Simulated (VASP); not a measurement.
Input of a VASP 6.6.1 run:

File INCAR:

```
SYSTEM = Mg15Au8
ALGO = Fast
EDIFF = 1E-6
ENCUT = 520
GGA = PE
ISIF = 2
ISMEAR = 0
LASPH = .TRUE.
LCHARG = .FALSE.
LREAL = Auto
LWAVE = .FALSE.
NBANDS = 76
NELM = 60
PREC = Accurate
SIGMA = 0.1
```

KPOINTS

```
k-points
0
G
  2 2 2
  0 0 0
```

File POSCAR:

```
Mg15Au8
1.0
    6.0662320000      0.0000000000      0.0000000000
    0.0000000000      8.9693720000      0.0000000000
    0.0000000000      0.0000000000      8.1914970000
Mg Au
15 8
Direct
    0.8218427848      0.1254069962      0.0465035878
    0.7896481704      0.3443306845      0.5966493060
    0.2406030630      0.1254263955      0.4440492379
    0.1692655342      0.3630782623      0.9154387776
    0.4693420891      0.1254260610      0.7741260236
    0.0128183360      0.3727943272      0.2705056231
    0.7897569694     -0.0934151243      0.5966723787
    0.5126102991      0.3743089260      0.2417809590
    0.8049116816      0.6254317471      0.0872454693
    0.2697122365      0.6254253921      0.4083210920
    0.1692056947      0.8878152227      0.9154314529
    0.4966778389      0.6254102294      0.7511700242
    0.0128250947      0.8780907961      0.2705105062
    0.9973891536      0.6254124592      0.7287118582
    0.5126313995      0.8765744135      0.2418338187
    0.2794878270      0.1254337539      0.1102835050
    0.2751296027      0.3834655314      0.5950439828
    0.7360333400      0.1254492511      0.3732184728
    0.6916275210      0.3829202312      0.9144372512
    0.2738939098      0.6254557175      0.0740282271
    0.2751643854      0.8673884861      0.5950484997
    0.7573030507      0.6254589507      0.4270341551
    0.6915175681      0.8679263164      0.9144407915
```

Potentials or basis: VASP PAW PBE potentials, release 64 (Mg, Au).

Launch:

```bash
$ cat potpaw_PBE.64/Mg/POTCAR potpaw_PBE.64/Au/POTCAR > POTCAR
$ mpirun -np 1 vasp_std > vasp.out
```

Estimate the pressure.

0.7 GPa.

Estimate the largest force.

0.009 eV/Å.

Forces in eV/Å, atoms in the order of the input:
```
Mg  -0.001  0.002  0.003
Mg  -0.002  0.002  0.003
Mg   0.003  0.000  0.000
Mg   0.003  0.003  0.001
Mg   0.001  0.000  0.003
Mg  -0.001 -0.004 -0.002
Mg  -0.003 -0.003  0.002
Mg   0.001 -0.007 -0.002
Mg  -0.002  0.001 -0.004
Mg   0.002  0.000  0.002
Mg   0.002 -0.004  0.001
Mg   0.001  0.000  0.002
Mg  -0.002  0.002 -0.001
Mg  -0.001  0.001 -0.001
Mg   0.000  0.006 -0.003
Au  -0.007 -0.001  0.000
Au  -0.006 -0.002  0.001
Au   0.006 -0.001  0.001
Au   0.008 -0.001 -0.004
Au  -0.006  0.000  0.005
Au  -0.005  0.005  0.002
Au   0.001 -0.001 -0.004
Au   0.008  0.000 -0.004
```

Caveat: the k mesh is coarse (spacing up to 0.52 Å⁻¹), so the values aren't converged. The run has no spin-orbit coupling, so splittings on Au are missing.

Timing: the PBE single point behind this (23 atoms in its input) took 5.3 min (wall time) on one MPI rank of Intel Xeon Platinum 8488C (Sapphire Rapids). The host was shared with other jobs, which can slow a run.
